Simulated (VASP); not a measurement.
# HfPbO3 in VASP: notebook, part 2 of 2

VASP 6.6.1. Earlier steps stand in the parts before.

### 4 Single point, PBEsol

The input, INCAR:

```
ALGO = Normal
EDIFF = 1E-6
ENCUT = 520
GGA = PS
GGA_COMPAT = F
ISIF = 2
ISMEAR = 0
LASPH = T
LCHARG = F
LREAL = F
LWAVE = F
NBANDS = 53
NELM = 120
PREC = Accurate
SIGMA = 0.01
```

The input, KPOINTS:

```
k-points
0
Gamma
  1 2 2
```

The input, POSCAR:

```
HfPbO3
1.0
    8.3109620000      0.0000000000      0.0000000000
    0.0000000000      4.1554810000      0.0000000000
    0.0000000000      0.0000000000      4.1554810000
Hf Pb O
2 2 6
Direct
    0.2516146747      0.4968459728      0.5041438043
    0.7489888655      0.5015915125      0.5015915125
   -0.0008811254     -0.0005568549     -0.0013955063
    0.4983602380     -0.0019384038      0.0024028506
    0.0029816043      0.5159486952      0.5086590457
    0.2585610426      0.0037800678      0.4983269085
    0.2490572090      0.5168436578     -0.0158645894
    0.4993951362      0.5043553322      0.4921889909
    0.7498276373     -0.0136227310      0.5095195959
    0.7678383080      0.5004303954     -0.0049382972
```

Potentials or basis: VASP PAW PBE potentials, release 64 (Hf_pv, Pb_d, O).

Run with:

```console
$ cat potpaw_PBE.64/Hf_pv/POTCAR potpaw_PBE.64/Pb_d/POTCAR potpaw_PBE.64/O/POTCAR > POTCAR
$ mpirun -np 1 vasp_std > vasp.out
```

OUTCAR:

```text
EDIFF = 1E-6
   ENCUT = 520
   GGA = PS
   ISIF = 2
   ISMEAR = 0
   LASPH = T
   LREAL = F
   NELM = 120
   PREC = Accurate

 ion  position               nearest neighbor table
   1  0.252  0.497  0.504-   7 2.00   6 2.05   8 2.06   5 2.07   6 2.11   7 2.16   4 3.58   4 3.58
                             4 3.58   4 3.59   3 3.59   3 3.60   3 3.62   3 3.63
   2  0.749  0.502  0.502-   9 2.01  10 2.06   8 2.07  10 2.11   5 2.11   9 2.14   3 3.59   4 3.59
                             4 3.60   3 3.60   3 3.60   4 3.61   3 3.61   4 3.61
   3  0.999  0.999  0.999-  10 2.83  10 2.83   5 2.86   7 2.89   9 2.90   5 2.92   5 2.96   9 2.97
                             7 2.99   6 2.99   6 3.00   5 3.02   2 3.59   1 3.59   2 3.60   2 3.60
   4  0.498  0.998  0.002-   6 2.87   7 2.88   8 2.89   6 2.89   9 2.93   8 2.93   8 2.95   9 2.97
                             8 2.99   7 2.99  10 3.05   1 3.58   1 3.58   1 3.58   1 3.59   2 3.59
   5  0.003  0.516  0.509-   1 2.07   2 2.11   3 2.86   3 2.92   3 2.96   3 3.02
   6  0.259  0.004  0.498-   1 2.05   1 2.11   4 2.87   4 2.89   3 2.99   3 3.00
   7  0.249  0.517  0.984-   1 2.00   1 2.16   4 2.88   3 2.89   3 2.99   4 2.99
   8  0.499  0.504  0.492-   1 2.06   2 2.07   4 2.89   4 2.93   4 2.95   4 2.99
   9  0.750  0.986  0.510-   2 2.01   2 2.14   3 2.90   4 2.93   3 2.97   4 2.97
  10  0.768  0.500  0.995-   2 2.06   2 2.11   3 2.83   3 2.83   4 3.05

  LATTYP: Found a simple tetragonal cell.
 ALAT       =     4.1554810000
 C/A-ratio  =     2.0000000000

  Lattice vectors:

 A1 = (   0.0000000000,   4.1554810000,   0.0000000000)
 A2 = (   0.0000000000,   0.0000000000,   4.1554810000)
 A3 = (   8.3109620000,   0.0000000000,   0.0000000000)

Analysis of symmetry for initial positions (statically):
=====================================================================
 Subroutine PRICEL returns:
 Original cell was already a primitive cell.

 Routine SETGRP: Setting up the symmetry group for a
 simple tetragonal supercell.

 Subroutine GETGRP returns: Found  1 space group operations
 (whereof  1 operations were pure point group operations)
 out of a pool of 16 trial point group operations.

The static configuration has the point symmetry C_1 .

[... 138 lines left out ...]
 non-spin polarized calculation
 Gauss-broadening in eV      SIGMA  =   0.01
  energy-cutoff  :      520.00
  volume of cell :      143.51
 maximum number of plane-waves:      3892
 NGX is ok and might be reduce to    64
   NGX = 31   NGY = 15   NGZ = 15

 number of electron      84.0000003 magnetization

 Free energy of the ion-electron system (eV)
  ---------------------------------------------------
  ext. energy  EPLUGINS =         0.00000000
  ---------------------------------------------------
  free energy    TOTEN  =       -84.56216932 eV

  energy without entropy =      -84.56216932  energy(sigma->0) =      -84.56216932

 E-fermi :   4.1345     XC(G=0): -11.2131

 val. band max:        4.0528690414   @ k =   0.0000   0.0000   0.5000
 cond. band min:       6.1476352866   @ k =   0.0000   0.5000   0.0000
 fundamental gap:      2.0947662451
 Fermi energy:         4.1345276052

 k-point     1 :       0.0000    0.0000    0.0000
  band No.  band energies     occupation
      1     -25.1649      2.00000
      2     -25.1118      2.00000
      3     -25.0967      2.00000
      4     -24.9617      2.00000
      5     -24.9328      2.00000
      6     -24.9058      2.00000
[... 213 lines left out ...]
     52      11.6626      0.00000
     53      11.7012      0.00000

------------------------ aborting loop because EDIFF is reached ----------------------------------------

  FORCE on cell =-STRESS in cart. coord.  units (eV):
  Direction    XX          YY          ZZ          XY          YZ          ZX
  --------------------------------------------------------------------------------------
  -------------------------------------------------------------------------------------
  Total       -2.9350014     -2.9264803     -3.5207868     -0.0005309     -0.0308595     -0.0294199
  in kB      -32.7661186    -32.6709900    -39.3057798     -0.0059273     -0.3445135     -0.3284410
  external PRESSURE =     -34.9142962 kB  Pullay stress =       0.0000000 kB

 VOLUME and BASIS-vectors are now :
 -----------------------------------------------------------------------------
  energy-cutoff  :      520.00
  volume of cell :      143.51
      direct lattice vectors                 reciprocal lattice vectors
     8.310962000  0.000000000  0.000000000     0.120323014  0.000000000  0.000000000
     0.000000000  4.155481000  0.000000000     0.000000000  0.240646029  0.000000000
     0.000000000  0.000000000  4.155481000     0.000000000  0.000000000  0.240646029

 POSITION                                       TOTAL-FORCE (eV/Angst)
 -----------------------------------------------------------------------------------
      2.09116      2.06463      2.09496        -0.712780     -0.263568     -0.315178
      6.22482      2.08435      2.08435         0.038787     -0.446109     -0.167829
      8.30364      4.15317      4.14968        -0.140240     -0.280449     -0.131328
      4.14185      4.14743      0.00999        -0.334423     -0.155852      0.043905
      0.02478      2.14401      2.11372        -0.122652     -0.009068     -0.303387
      2.14889      0.01571      2.07079         0.299641      0.120893     -0.308616
      2.06990      2.14773      4.08956         0.228035      0.238792      0.956234
      4.15045      2.09584      2.04528         0.728837      0.089492     -0.181445
      6.23179      4.09887      2.11730        -0.118164      0.924609     -0.017992
      6.38147      2.07953      4.13496         0.132960     -0.218739      0.425636
 -----------------------------------------------------------------------------------
    total drift:                               -0.000826     -0.000935      0.000041

  FREE ENERGIE OF THE ION-ELECTRON SYSTEM (eV)
  ---------------------------------------------------
  free  energy   TOTEN  =       -84.5621693204 eV

  energy  without entropy=      -84.5621693204  energy(sigma->0) =      -84.56216932
```

OSZICAR:

```text
N       E                     dE             d eps       ncg     rms          rms(c)
DAV:   1     0.101263202076E+04    0.10126E+04   -0.41580E+04   424   0.177E+03
DAV:   2     0.701532779751E+02   -0.94248E+03   -0.88658E+03   468   0.509E+02
DAV:   3    -0.914621049627E+02   -0.16162E+03   -0.15619E+03   539   0.206E+02
DAV:   4    -0.996120870976E+02   -0.81500E+01   -0.80989E+01   576   0.507E+01
DAV:   5    -0.998306205135E+02   -0.21853E+00   -0.21839E+00   544   0.812E+00    0.929E+01
DAV:   6    -0.851119996910E+02    0.14719E+02   -0.67832E+01   582   0.382E+01    0.814E+01
DAV:   7    -0.846918882673E+02    0.42011E+00   -0.53848E+00   472   0.107E+01    0.440E+01
DAV:   8    -0.845819677580E+02    0.10992E+00   -0.47532E-01   596   0.620E+00    0.824E+00
DAV:   9    -0.845630795916E+02    0.18888E-01   -0.18157E-01   483   0.206E+00    0.261E+00
DAV:  10    -0.845619896157E+02    0.10900E-02   -0.10967E-02   640   0.102E+00    0.674E-01
DAV:  11    -0.845621660739E+02   -0.17646E-03   -0.15408E-03   608   0.260E-01    0.937E-02
DAV:  12    -0.845621659355E+02    0.13840E-06   -0.14749E-04   608   0.101E-01    0.440E-02
DAV:  13    -0.845621694739E+02   -0.35384E-05   -0.34035E-05   592   0.421E-02    0.554E-02
DAV:  14    -0.845621693204E+02    0.15350E-06   -0.86295E-06   544   0.311E-02
   1 F= -.84562169E+02 E0= -.84562169E+02  d E =-.154911E-31
```

stdout:

```text
POSCAR found type information on POSCAR HfPbO
 POSCAR found :  3 types and      10 ions
 scaLAPACK will be used
 -----------------------------------------------------------------------------
|                                                                             |
|                                                                             |
|     You enforced a specific xc type in the INCAR file but a different       |
|     I HOPE YOU KNOW WHAT YOU ARE DOING!                                     |
|                                                                             |
 -----------------------------------------------------------------------------

 LDA part: xc-table for (Slater+PW92), standard interpolation
 POSCAR, INCAR and KPOINTS ok, starting setup
 FFT: planning ... GRIDC
 FFT: planning ... GRID_SOFT
 FFT: planning ... GRID
 WAVECAR not read
 entering main loop
```

It took 16 s on 1 thread of Intel Xeon 6975P-C (Granite Rapids), shared host; peak memory 0.24 GiB.

What came out:

```yaml
Free_energy: -84.5622 eV
Pressure: -3.5 GPa
Largest_force: 1.012 eV/Å
Band_gap_on_the_k_mesh: 2.09 eV
```

Forces on the atoms (eV/Å):
```
Hf  -0.713 -0.264 -0.315
Hf   0.039 -0.446 -0.168
Pb  -0.140 -0.280 -0.131
Pb  -0.334 -0.156  0.044
O   -0.123 -0.009 -0.303
O    0.300  0.121 -0.309
O    0.228  0.239  0.956
O    0.729  0.089 -0.181
O   -0.118  0.925 -0.018
O    0.133 -0.219  0.426
```

Stress tensor (GPa, compression positive):
```
-3.28  0.00 -0.03
 0.00 -3.27 -0.03
-0.03 -0.03 -3.93
```

Caveat: the k points lie up to 0.76 Å⁻¹ apart; the PAW data sets were made with another functional, which shifts forces and pressure a little; spin-orbit coupling is left out, which moves the levels of the heavy elements; an odd mesh through Γ misses points on the zone boundary, where band edges can lie.

### 5 Molecular dynamics, PBEsol

The input, INCAR:

```
PREC = Normal ; ENCUT = 440
EDIFF = 1E-5 ; ISMEAR = 0
SIGMA = 0.01 ; LREAL = F
LASPH = T ; NELM = 120
ALGO = Normal ; ISIF = 2
LWAVE = F ; LCHARG = F
GGA = PS ; IBRION = 0
NSW = 12 ; POTIM = 1.0
TEBEG = 300.0 ; TEEND = 300.0
ISYM = 0 ; NELMIN = 4
RANDOM_SEED = 232 0 0 ; MDALGO = 3
LANGEVIN_GAMMA = 10 10 10 ; GGA_COMPAT = F
MAXMIX = 40
```

The input, KPOINTS:

```
regular mesh
0
Gamma
  1 2 2
```

The input, POSCAR:

```
HfPbO3
1.0
    8.3109620000      0.0000000000      0.0000000000
    0.0000000000      4.1554810000      0.0000000000
    0.0000000000      0.0000000000      4.1554810000
Hf Pb O
2 2 6
Direct
    0.2500000000      0.5000000000      0.5000000000
    0.7500000000      0.5000000000      0.5000000000
    0.0000000000      0.0000000000      0.0000000000
    0.5000000000      0.0000000000      0.0000000000
    0.0000000000      0.5000000000      0.5000000000
    0.2500000000      0.0000000000      0.5000000000
    0.2500000000      0.5000000000      0.0000000000
    0.5000000000      0.5000000000      0.5000000000
    0.7500000000      0.0000000000      0.5000000000
    0.7500000000      0.5000000000      0.0000000000
```

Potentials or basis: VASP PAW PBE potentials, release 64 (Hf_pv, Pb_d, O).

Run with:

```console
$ cat potpaw_PBE.64/Hf_pv/POTCAR potpaw_PBE.64/Pb_d/POTCAR potpaw_PBE.64/O/POTCAR > POTCAR
$ mpirun -np 1 vasp_std > vasp.out
```

OUTCAR:

```text
PREC = Normal
   ENCUT = 440
   EDIFF = 1E-5
   ISMEAR = 0
   LREAL = F
   LASPH = T
   NELM = 120
   ISIF = 2
   GGA = PS
   IBRION = 0
   NSW = 12
   POTIM = 1.0
   TEBEG = 300.0
   ISYM = 0
   NELMIN = 4

 ion  position               nearest neighbor table
   1  0.250  0.500  0.500-   5 2.08   6 2.08   7 2.08   8 2.08   7 2.08   6 2.08   3 3.60   4 3.60
                             3 3.60   3 3.60   4 3.60   4 3.60   3 3.60   4 3.60
   2  0.750  0.500  0.500-   5 2.08   8 2.08   9 2.08  10 2.08  10 2.08   9 2.08   3 3.60   4 3.60
                             3 3.60   3 3.60   4 3.60   4 3.60   3 3.60   4 3.60
   3  0.000  0.000  0.000-   5 2.94   6 2.94   7 2.94   9 2.94  10 2.94   5 2.94   6 2.94   9 2.94
                             5 2.94   7 2.94  10 2.94   5 2.94   1 3.60   2 3.60   2 3.60   2 3.60
   4  0.500  0.000  0.000-   6 2.94   7 2.94   8 2.94   9 2.94  10 2.94   6 2.94   8 2.94   9 2.94
                             7 2.94   8 2.94  10 2.94   8 2.94   1 3.60   2 3.60   2 3.60   2 3.60
   5  0.000  0.500  0.500-   1 2.08   2 2.08   3 2.94   3 2.94   3 2.94   3 2.94
   6  0.250  0.000  0.500-   1 2.08   1 2.08   4 2.94   3 2.94   4 2.94   3 2.94
   7  0.250  0.500  0.000-   1 2.08   1 2.08   4 2.94   3 2.94   3 2.94   4 2.94
   8  0.500  0.500  0.500-   1 2.08   2 2.08   4 2.94   4 2.94   4 2.94   4 2.94
   9  0.750  0.000  0.500-   2 2.08   2 2.08   4 2.94   3 2.94   4 2.94   3 2.94
  10  0.750  0.500  0.000-   2 2.08   2 2.08   4 2.94   3 2.94   3 2.94   4 2.94

IMPORTANT INFORMATION: All symmetrisations will be switched off!
NOSYMM: (Re-)initialisation of all symmetry stuff for point group C_1.

[... 288 lines left out ...]
  ENERGY OF THE ELECTRON-ION-THERMOSTAT SYSTEM (eV)
  ---------------------------------------------------
% ion-electron   TOTEN  =       -84.616497  see above
  kinetic energy EKIN   =         0.431719
  kin. lattice  EKIN_LAT=         0.000000  (temperature  333.99 K)
  nose potential ES     =         0.000000
  nose kinetic   EPS    =         0.000000
  ---------------------------------------------------
  total energy   ETOTAL =       -84.184778 eV

[... ionic steps 4 to 9 ...]

--------------------------------------- Ionic step       10  -------------------------------------------

 number of electron      84.0000089 magnetization

------------------------ aborting loop because EDIFF is reached ----------------------------------------
[... 103 lines left out ...]
--------------------------------------- Ionic step       12  -------------------------------------------

 number of electron      84.0000068 magnetization

 Free energy of the ion-electron system (eV)
  ---------------------------------------------------
  ext. energy  EPLUGINS =         0.00000000
  ---------------------------------------------------
  free energy    TOTEN  =       -84.62291246 eV

  energy without entropy =      -84.62291246  energy(sigma->0) =      -84.62291246

 E-fermi :   4.1694     XC(G=0): -11.2150

 val. band max:        4.0766669179   @ k =   0.0000   0.5000   0.0000
 cond. band min:       6.1666868610   @ k =   0.0000   0.0000   0.5000
 fundamental gap:      2.0900199432
 Fermi energy:         4.1694104027

 k-point     1 :       0.0000    0.0000    0.0000
  band No.  band energies     occupation
      1     -25.1613      2.00000
      2     -25.0427      2.00000
      3     -25.0409      2.00000
      4     -25.0304      2.00000
      5     -25.0229      2.00000
      6     -25.0200      2.00000
[... 244 lines left out ...]
  ENERGY OF THE ELECTRON-ION-THERMOSTAT SYSTEM (eV)
  ---------------------------------------------------
% ion-electron   TOTEN  =       -84.622912  see above
  kinetic energy EKIN   =         0.478149
  kin. lattice  EKIN_LAT=         0.000000  (temperature  369.91 K)
  nose potential ES     =         0.000000
  nose kinetic   EPS    =         0.000000
  ---------------------------------------------------
  total energy   ETOTAL =       -84.144764 eV
```

OSZICAR:

```text
N       E                     dE             d eps       ncg     rms          rms(c)
DAV:   1     0.951103488195E+03    0.95110E+03   -0.38562E+04   400   0.166E+03
[... 77 lines left out ...]
     11 T=   382. E= -.84126198E+02 F= -.84619746E+02 E0= -.84619746E+02  EK= 0.49355E+00 SP= 0.00E+00 SK= 0.00E+00
       N       E                     dE             d eps       ncg     rms          rms(c)
DAV:   1    -0.846223232960E+02   -0.25714E-02   -0.32407E-02   508   0.151E+00    0.881E-02
DAV:   2    -0.846229060010E+02   -0.58271E-03   -0.58494E-03   408   0.353E-01    0.327E-02
DAV:   3    -0.846229156652E+02   -0.96641E-05   -0.18493E-04   550   0.743E-02    0.221E-02
DAV:   4    -0.846229124580E+02    0.32072E-05   -0.95210E-06   250   0.200E-02
     12 T=   370. E= -.84144764E+02 F= -.84622912E+02 E0= -.84622912E+02  EK= 0.47815E+00 SP= 0.00E+00 SK= 0.00E+00
```

It took 53 s on 1 thread of Intel Xeon 6975P-C (Granite Rapids), shared host; peak memory 0.22 GiB.

Step by step:
| step | potential energy change (eV) | largest force (eV/Å) | pressure (GPa) | volume (Å³) | temperature (K) |
| --- | --- | --- | --- | --- | --- |
| 1 | 0.0000 | 0.0001 | -5.11 | 143.51 | 300 |
| 2 | 0.0002 | 0.0524 | -5.11 | 143.51 | 311 |
| 3 | 0.0006 | 0.1024 | -5.10 | 143.51 | 334 |
| 4 | 0.0012 | 0.1496 | -5.11 | 143.51 | 358 |
| 5 | 0.0019 | 0.2018 | -5.11 | 143.51 | 373 |
| 6 | 0.0026 | 0.2505 | -5.11 | 143.51 | 384 |
| 7 | 0.0029 | 0.2980 | -5.13 | 143.51 | 385 |
| 8 | 0.0027 | 0.3450 | -5.16 | 143.51 | 382 |
| 9 | 0.0021 | 0.3867 | -5.20 | 143.51 | 403 |
| 10 | 0.0001 | 0.4386 | -5.20 | 143.51 | 409 |
| 11 | -0.0026 | 0.4835 | -5.26 | 143.51 | 382 |
| 12 | -0.0058 | 0.5257 | -5.27 | 143.51 | 370 |

Caveat: the k points lie up to 0.76 Å⁻¹ apart; the cutoff is under 1.25 times the usual one of these potentials, so pressure, stress and relaxed cells hold a basis-set (Pulay) error; the PAW data sets were made with another functional, which shifts forces and pressure a little; spin-orbit coupling is left out, which moves the levels of the heavy elements.

### 6 Overview

```tsv
task	cell	cutoff (eV)	gap on the mesh (eV)	pressure (GPa)	largest force (eV/Å)
single point	as given, atomic positions A	520	2.20	-3.7	0.42
single point	as given, atomic positions B	520	2.15	-3.6	0.76
single point	as given, atomic positions C	520	2.09	-3.5	1.01
molecular dynamics	as given, atomic positions D	440	-	-	-
```

Alike in all rows: level PBEsol; potentials or basis VASP PAW PBE potentials, release 64 (Hf_pv, Pb_d, O); no spin polarisation; k mesh 1 × 2 × 2; smearing gaussian 0.01 eV.

Caveats: all runs use coarse meshes; the PAW data sets were made with another functional, which shifts forces and pressure a little; spin-orbit coupling is left out, which moves the levels of the heavy elements; an odd mesh through Γ misses points on the zone boundary, where band edges can lie (at least some runs); the cutoff is under 1.25 times the usual one of these potentials, so pressure, stress and relaxed cells hold a basis-set (Pulay) error (at least some runs).

Total energies depend on the potentials used, so only differences within one code and one set of settings carry meaning.
